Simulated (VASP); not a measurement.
Entries from a set of simulations; values are calculated unless marked as measured. Some values are withheld and marked by numbers in brackets.

```cif
data_hf3pt7
_symmetry_space_group_name_H-M 'P 1'
_symmetry_Int_Tables_number 1
_cell_length_a 4.0025
_cell_length_b 4.0025
_cell_length_c 23.0049
_cell_angle_alpha 90.000
_cell_angle_beta 90.000
_cell_angle_gamma 90.000
_cell_volume 368.53
loop_
_atom_site_label
_atom_site_type_symbol
_atom_site_fract_x
_atom_site_fract_y
_atom_site_fract_z
_atom_site_occupancy
Hf1 Hf 0.00000 0.00000 0.32602 1
Hf2 Hf 0.00000 0.00000 0.50129 1
Hf3 Hf 0.00000 0.00000 0.67711 1
Pt4 Pt 0.50000 0.50000 0.32602 1
Pt5 Pt 0.50000 0.00000 0.41301 1
Pt6 Pt 0.00000 0.50000 0.41301 1
Pt7 Pt 0.50000 0.50000 0.50115 1
Pt8 Pt 0.50000 0.00000 0.58954 1
Pt9 Pt 0.00000 0.50000 0.58954 1
Pt10 Pt 0.50000 0.50000 0.67497 1
_calc_subject 'The (1 0 0) face of HfPt3 in VASP'
_calc_method 'PBE; plane waves and PAW (Hf, Pt) (and 1 further level or step)'
_calc_program 'VASP 6.6.1'
_calc_settings_of_one_run 'PAW datasets (Hf, Pt), PAW release PBE 64, 5×5×1 k-mesh, ENCUT 300 eV, ISMEAR 1, SIGMA 0.1 eV'
_calc_notes 'Values taken over the cell’s volume include its vacuum. Spin-orbit coupling is left out, which matters for the heavy elements here. The cell in the plane was kept as given and was not relaxed here.'
_calc_work_function_of_the_clean_slab '[1]'
_calc_polarisability_per_area_of_the_slab_or_monolayer '0.934 Å'
```

Fill in the bracketed values.

[1] work function of the clean slab (Hf3Pt7): 4.52 eV. The work function is 4.52 eV at the upper face and 4.61 eV at the lower, which was held as cut.

Wall times in the study that this comes from, which may hold more runs than are used here (VASP, PBE, Hf3Pt7, 10 atoms, k-mesh 5×5×1, cutoff 300 eV), all on 2 MPI ranks of AMD EPYC 9R14 (Zen 4), shared host:

| run | runs | wall time |
| --- | --- | --- |
| relaxation of atoms | 1 | 69 s |
| SCF and DOS | 1 | 26 s |
| SCF | 3 | 24 to 25 s each |

[Lines on the potential files, build, host, timing and source positions are cut from VASP's logs without a mark.]

[Logs are printed without paths, hosts, clocks, repeated set-up lines and the standing remarks that a program may print on its own settings, such as how far it seeks lower states.]

[Hosts, paths, dates, database ids (printed as entryN), source tags and the programs' standing remarks are cut or masked in the printed files.]

[Runs that stopped without an error message from VASP are left out.]

[In band tables of VASP the shares of atoms and orbitals are scaled to a sum of 1 inside the atoms' spheres.]
